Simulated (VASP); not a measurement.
# BiTeBr: zone-centre modes, functional by functional

Aim: the vibrations of BiTeBr at the zone centre, at several levels of theory. The starting structure is a computed structure from the Materials Project.

Method: Kohn-Sham DFT with plane waves and PAW; LDA, PBEsol and PBE, in VASP 6.6.1.

## (1) The starting structure

It takes space group P3m1 (No. 156, trigonal). Conventional cell: a = 4.310 Å, b = 4.310 Å, c = 6.808 Å, α = 90.00°, β = 90.00°, γ = 120.00°. Nearest to Bi lie 3 Te at 3.03 Å and 3 Br at 3.11 Å. Nearest to Te lie 3 Bi at 3.03 Å. Nearest to Br lie 3 Bi at 3.11 Å. Farther neighbours and most contacts between anions are not listed.

## (2) Modes with LDA

LDA, the lowest rung, knows the local density alone. The cell comes from a relaxation at this level, not shown (97.98 Å³).

INCAR

```
SYSTEM = BiTeBr
PREC = Accurate
ENCUT = 450
EDIFF = 1E-08
NELM = 100
ISMEAR = 0
SIGMA = 0.03
LREAL = .FALSE.
ALGO = Normal
GGA = CA
NBANDS = 20
LORBIT = 11
LWAVE = .FALSE.
LCHARG = .FALSE.
KPAR = 4
IBRION = 8
LEPSILON = .TRUE.
LPEAD = .TRUE.
ISIF = 2
```

POSCAR

```
BiTeBr
1.0
    4.2308418569      0.0000000000      0.0000000000
   -2.1154209285      3.6640165275      0.0000000000
    0.0000000000      0.0000000000      6.3206792684
Bi Te Br
1 1 1
Direct
    0.0000000000      0.0000000000      0.0062632469
    0.3333333333      0.6666666667      0.2809278564
    0.6666666667      0.3333333333      0.7128088967
```

KPOINTS

```
Automatic mesh
0
Gamma
8 8 6
0 0 0
```

PAW data sets: Bi_d, Te and Br (LDA family, release 64).

On the command line:

```sh
> mpirun -np 4 vasp_std
```

The log of the run:

```text
[banner, memory and clock lines left out]
running    4 mpi-ranks, on    1 nodes
 distrk:  each k-point on    1 cores,    4 groups
 distr:  one band on    1 cores,    1 groups

 POSCAR found type information on POSCAR BiTeBr
 POSCAR found :  3 types and       3 ions
 LDA part: xc-table for (Slater(with rela. corr.)+CA(PZ))
 , standard interpolation
 POSCAR, INCAR and KPOINTS ok, starting setup
 FFT: planning ... GRIDC
 FFT: planning ... GRID_SOFT
 FFT: planning ... GRID
 WAVECAR not read
 entering main loop
       N       E                     dE             d eps       ncg     rms          rms(c)
DAV:   1     0.218903327872E+03    0.21890E+03   -0.11956E+04  2008   0.119E+03
DAV:   2     0.779358570664E+01   -0.21111E+03   -0.20392E+03  2348   0.310E+02
DAV:   3    -0.115319374810E+02   -0.19326E+02   -0.18987E+02  2460   0.104E+02
DAV:   4    -0.121072662155E+02   -0.57533E+00   -0.57459E+00  2316   0.206E+01
DAV:   5    -0.121291322155E+02   -0.21866E-01   -0.21865E-01  2832   0.391E+00    0.593E+00
DAV:   6    -0.118684129587E+02    0.26072E+00   -0.80184E-01  2372   0.515E+00    0.410E+00
DAV:   7    -0.118610007211E+02    0.74122E-02   -0.19146E-01  2372   0.202E+00    0.137E+00
DAV:   8    -0.118579750537E+02    0.30257E-02   -0.16062E-02  2288   0.845E-01    0.465E-01
DAV:   9    -0.118579253186E+02    0.49735E-04   -0.27302E-03  2344   0.329E-01    0.103E-01
DAV:  10    -0.118578964274E+02    0.28891E-04   -0.19467E-04  2712   0.828E-02    0.601E-02
DAV:  11    -0.118579047790E+02   -0.83516E-05   -0.50721E-05  2328   0.348E-02    0.196E-02
DAV:  12    -0.118579039201E+02    0.85893E-06   -0.39755E-06  2512   0.123E-02    0.885E-03
DAV:  13    -0.118579038027E+02    0.11740E-06   -0.12708E-06  2356   0.687E-03    0.175E-03
DAV:  14    -0.118579037994E+02    0.32373E-08   -0.90368E-08  2436   0.200E-03
   1 F= -.11857904E+02 E0= -.11857904E+02  d E =-.951752E-16
 Linear response reoptimize wavefunctions to high precision
DAV:   1    -0.118579038016E+02   -0.21350E-08   -0.64330E-09  2320   0.463E-04
DAV:   2    -0.118579038016E+02   -0.46384E-10   -0.19677E-10  1412   0.115E-04
 Linear response to external field (no local field effect), progress :
  Direction:   1
       N       E                     dE             d eps       ncg     rms          rms(c)
RMM:   1    -0.340954733871E+01   -0.34095E+01   -0.19036E+01  2153   0.728E+00
RMM:   2    -0.397736872106E+01   -0.56782E+00   -0.14304E-01  2357   0.191E+00
RMM:   3    -0.398759766892E+01   -0.10229E-01   -0.62499E-03  2370   0.443E-01
RMM:   4    -0.398779003648E+01   -0.19237E-03   -0.43600E-04  2415   0.121E-01
RMM:   5    -0.398779768334E+01   -0.76469E-05   -0.39797E-05  2533   0.388E-02
RMM:   6    -0.398779786542E+01   -0.18208E-06   -0.63205E-06  2643   0.145E-02
RMM:   7    -0.398779790571E+01   -0.40295E-07    0.44055E-06  2644   0.379E-03
RMM:   8    -0.398779789876E+01    0.69484E-08   -0.36987E-07  2569   0.990E-04
RMM:   9    -0.398779789146E+01    0.73036E-08   -0.28587E-06  2218   0.404E-04
RMM:  10    -0.398779789665E+01   -0.51917E-08    0.18324E-06  1512   0.216E-04
RMM:  11    -0.398779790037E+01   -0.37206E-08   -0.56566E-07   987   0.140E-04
RMM:  12    -0.398779790064E+01   -0.26736E-09    0.96168E-08   715   0.123E-04
 change of polarisation eV/A/(eV/A) component  1 :     7.976    -2.599     1.001
 dielectric tensor                  component  1 :    15.729    -4.800     1.849
 Linear response to external field (no local field effect), progress :
  Direction:   2
       N       E                     dE             d eps       ncg     rms          rms(c)
RMM:   1    -0.309793133837E+01   -0.30979E+01   -0.17030E+01  2130   0.706E+00
RMM:   2    -0.358709901872E+01   -0.48917E+00   -0.14089E-01  2363   0.178E+00
RMM:   3    -0.359349972278E+01   -0.64007E-02   -0.49635E-03  2382   0.411E-01
RMM:   4    -0.359362526355E+01   -0.12554E-03   -0.31740E-04  2398   0.112E-01
RMM:   5    -0.359363192300E+01   -0.66594E-05   -0.34509E-05  2525   0.369E-02
RMM:   6    -0.359363183196E+01    0.91041E-07   -0.48948E-06  2641   0.139E-02
RMM:   7    -0.359363191877E+01   -0.86811E-07    0.61677E-07  2619   0.387E-03
RMM:   8    -0.359363191307E+01    0.56983E-08   -0.35437E-06  2562   0.103E-03
RMM:   9    -0.359363191843E+01   -0.53585E-08   -0.64737E-07  2115   0.421E-04
RMM:  10    -0.359363192038E+01   -0.19509E-08   -0.10396E-06  1475   0.226E-04
RMM:  11    -0.359363192116E+01   -0.78258E-09   -0.16205E-06   989   0.149E-04
RMM:  12    -0.359363192039E+01    0.76904E-09   -0.19047E-06   695   0.130E-04
RMM:  13    -0.359363192038E+01    0.13491E-10   -0.13937E-06   583   0.125E-04
RMM:  14    -0.359363192090E+01   -0.52282E-09   -0.18384E-06   569   0.124E-04
RMM:  15    -0.359363192038E+01    0.52441E-09   -0.11542E-06   560   0.124E-04
 change of polarisation eV/A/(eV/A) component  2 :    -2.598     7.187    -0.832
 dielectric tensor                  component  2 :    -4.798    14.273    -1.537
 Linear response to external field (no local field effect), progress :
  Direction:   3
       N       E                     dE             d eps       ncg     rms          rms(c)
RMM:   1    -0.274900822876E+01   -0.27490E+01   -0.14367E+01  2098   0.699E+00
RMM:   2    -0.323589275701E+01   -0.48688E+00   -0.12372E-01  2391   0.185E+00
RMM:   3    -0.324431988955E+01   -0.84271E-02   -0.56384E-03  2355   0.429E-01
[...]
RMM:  10    -0.354190883285E+00   -0.68201E-06    0.66128E-08  4171   0.634E-04    0.105E-04
RMM:  11    -0.354191276406E+00   -0.39312E-06    0.11125E-08  4190   0.301E-04    0.169E-05
RMM:  12    -0.354191320874E+00   -0.44468E-07    0.15526E-08  4252   0.176E-04    0.128E-05
RMM:  13    -0.354191338004E+00   -0.17130E-07   -0.30835E-09  4069   0.111E-04    0.573E-06
RMM:  14    -0.354191308010E+00    0.29994E-07    0.23418E-08  4202   0.808E-05    0.141E-06
RMM:  15    -0.354191317305E+00   -0.92956E-08   -0.31975E-09  3945   0.672E-05    0.107E-06
 first order change of Fermi-energy  -0.71643E+00
 force on displaced ion       1 direction 3 :   0.000   0.000  -9.300
 Born effective charge ion    1 direction 3 :   0.000   0.000   1.860
 Linear response progress:
  Degree of freedom:   3/  6
       N       E                     dE             d eps       ncg     rms          rms(c)
RMM:   1    -0.470230728396E-01   -0.47023E-01    0.26393E-02 17804   0.894E-01
RMM:   2    -0.465810730931E-01    0.44200E-03   -0.14400E-03 13260   0.221E-01    0.557E-02
RMM:   3    -0.466164466823E-01   -0.35374E-04   -0.24393E-04 15836   0.810E-02    0.406E-02
RMM:   4    -0.466345022765E-01   -0.18056E-04   -0.27626E-05 15648   0.334E-02    0.101E-02
RMM:   5    -0.466401691760E-01   -0.56669E-05   -0.46815E-06 16439   0.112E-02    0.305E-03
RMM:   6    -0.466327952432E-01    0.73739E-05    0.16692E-07 15134   0.338E-03    0.510E-04
RMM:   7    -0.466328698274E-01   -0.74584E-07   -0.79791E-08 15949   0.117E-03    0.286E-04
RMM:   8    -0.466325119606E-01    0.35787E-06    0.14773E-07 15951   0.472E-04    0.645E-05
RMM:   9    -0.466325424308E-01   -0.30470E-07    0.32474E-07 16932   0.159E-04    0.296E-05
RMM:  10    -0.466325399530E-01    0.24778E-08    0.26989E-08 16172   0.613E-05    0.363E-06
 first order change of Fermi-energy  -0.25960E-04
 force on displaced ion       2 direction 1 :  -4.476  -0.001  -0.000
 Born effective charge ion    2 direction 1 :  -2.047  -0.005   0.000
 Linear response progress:
  Degree of freedom:   4/  6
       N       E                     dE             d eps       ncg     rms          rms(c)
RMM:   1    -0.594995108231E-01   -0.59500E-01    0.32133E-02  4522   0.969E-01
RMM:   2    -0.586441036804E-01    0.85541E-03   -0.17745E-03  3587   0.207E-01    0.705E-02
RMM:   3    -0.584476191016E-01    0.19648E-03   -0.27262E-04  3909   0.958E-02    0.567E-02
RMM:   4    -0.583751051943E-01    0.72514E-04   -0.40552E-05  3962   0.360E-02    0.351E-02
RMM:   5    -0.583228310249E-01    0.52274E-04   -0.21756E-05  3743   0.228E-02    0.829E-03
RMM:   6    -0.583241269700E-01   -0.12959E-05   -0.10103E-06  3736   0.666E-03    0.520E-03
RMM:   7    -0.583224796838E-01    0.16473E-05    0.37093E-08  3891   0.274E-03    0.100E-03
RMM:   8    -0.583229186224E-01   -0.43894E-06    0.45220E-07  3758   0.104E-03    0.354E-04
RMM:   9    -0.583227981152E-01    0.12051E-06   -0.93446E-07  3954   0.508E-04    0.185E-04
RMM:  10    -0.583228959076E-01   -0.97792E-07   -0.63531E-07  4269   0.194E-04    0.131E-04
RMM:  11    -0.583229771545E-01   -0.81247E-07   -0.14340E-07  3916   0.102E-04    0.199E-05
RMM:  12    -0.583229567987E-01    0.20356E-07   -0.17661E-07  3912   0.440E-05    0.179E-05
RMM:  13    -0.583229627268E-01   -0.59281E-08   -0.32707E-08  4290   0.255E-05    0.560E-06
 first order change of Fermi-energy   0.12312E+01
 force on displaced ion       2 direction 3 :   0.000  -0.000  -7.500
 Born effective charge ion    2 direction 3 :  -0.000  -0.000   0.258
 Linear response progress:
  Degree of freedom:   5/  6
       N       E                     dE             d eps       ncg     rms          rms(c)
RMM:   1    -0.139964454929E+00   -0.13996E+00    0.10721E-01 17825   0.159E+00
RMM:   2    -0.138908872027E+00    0.10556E-02   -0.18617E-03 13049   0.279E-01    0.469E-02
RMM:   3    -0.139142029965E+00   -0.23316E-03   -0.16078E-04 15078   0.910E-02    0.241E-02
RMM:   4    -0.139379909336E+00   -0.23788E-03   -0.59089E-05 15057   0.418E-02    0.483E-03
RMM:   5    -0.139382277508E+00   -0.23682E-05   -0.47836E-06 16014   0.152E-02    0.248E-03
RMM:   6    -0.139374947573E+00    0.73299E-05   -0.92969E-07 15650   0.550E-03    0.421E-04
RMM:   7    -0.139375712176E+00   -0.76460E-06    0.13074E-07 16645   0.240E-03    0.151E-04
RMM:   8    -0.139375911234E+00   -0.19906E-06    0.17673E-06 15800   0.802E-04    0.330E-05
RMM:   9    -0.139375803232E+00    0.10800E-06    0.12791E-06 15933   0.293E-04    0.257E-05
RMM:  10    -0.139375751678E+00    0.51555E-07   -0.29278E-08 16561   0.115E-04    0.886E-06
RMM:  11    -0.139375784592E+00   -0.32914E-07    0.92562E-08 16734   0.557E-05    0.221E-06
RMM:  12    -0.139375784323E+00    0.26841E-09    0.52390E-08 16366   0.393E-05    0.918E-07
 first order change of Fermi-energy  -0.71213E-04
 force on displaced ion       3 direction 1 :  -1.693  -0.000  -0.000
 Born effective charge ion    3 direction 1 :  -3.009  -0.004  -0.000
 Linear response progress:
  Degree of freedom:   6/  6
       N       E                     dE             d eps       ncg     rms          rms(c)
RMM:   1    -0.156415821937E+00   -0.15642E+00    0.11813E-01  4444   0.162E+00
RMM:   2    -0.155423006752E+00    0.99282E-03   -0.18157E-03  3501   0.296E-01    0.862E-02
RMM:   3    -0.155600087393E+00   -0.17708E-03   -0.29351E-04  3835   0.104E-01    0.547E-02
RMM:   4    -0.155724939739E+00   -0.12485E-03   -0.66736E-05  3688   0.439E-02    0.292E-02
RMM:   5    -0.155794262029E+00   -0.69322E-04   -0.11169E-05  3807   0.200E-02    0.597E-03
RMM:   6    -0.155785547478E+00    0.87146E-05   -0.14422E-06  4019   0.754E-03    0.288E-03
RMM:   7    -0.155774611804E+00    0.10936E-04   -0.42490E-07  3830   0.355E-03    0.406E-04
RMM:   8    -0.155776576911E+00   -0.19651E-05   -0.59673E-07  4056   0.138E-03    0.308E-04
RMM:   9    -0.155776723119E+00   -0.14621E-06    0.17928E-06  3751   0.645E-04    0.825E-05
RMM:  10    -0.155776473206E+00    0.24991E-06    0.13689E-06  4243   0.190E-04    0.309E-05
RMM:  11    -0.155776456711E+00    0.16495E-07   -0.72022E-08  4091   0.775E-05    0.699E-06
RMM:  12    -0.155776451578E+00    0.51333E-08   -0.12182E-07  4356   0.442E-05    0.292E-06
RMM:  13    -0.155776455709E+00   -0.41312E-08    0.15136E-08  4086   0.308E-05    0.154E-06
 first order change of Fermi-energy  -0.51484E+00
 force on displaced ion       3 direction 3 :   0.000   0.000  -2.992
 Born effective charge ion    3 direction 3 :  -0.000   0.000  -2.117
 Born effective charges drift removed
 Linear response finished
```

The job ended after 16 min (4 MPI ranks of AMD EPYC 7R43, shared host; peak memory 3.9 GiB).

The logs omit lines about the potential files and the build; timing stands in the text.

(Continued in part 2 of 3.)

[Lines on the potential files, build, host, timing and source positions are cut from VASP's logs without a mark.]

[Logs are printed without paths, hosts, clocks, repeated set-up lines and the standing remarks that a program may print on its own settings, such as how far it seeks lower states.]

[Hosts, paths, dates, database ids (printed as entryN), source tags and the programs' standing remarks are cut or masked in the printed files.]
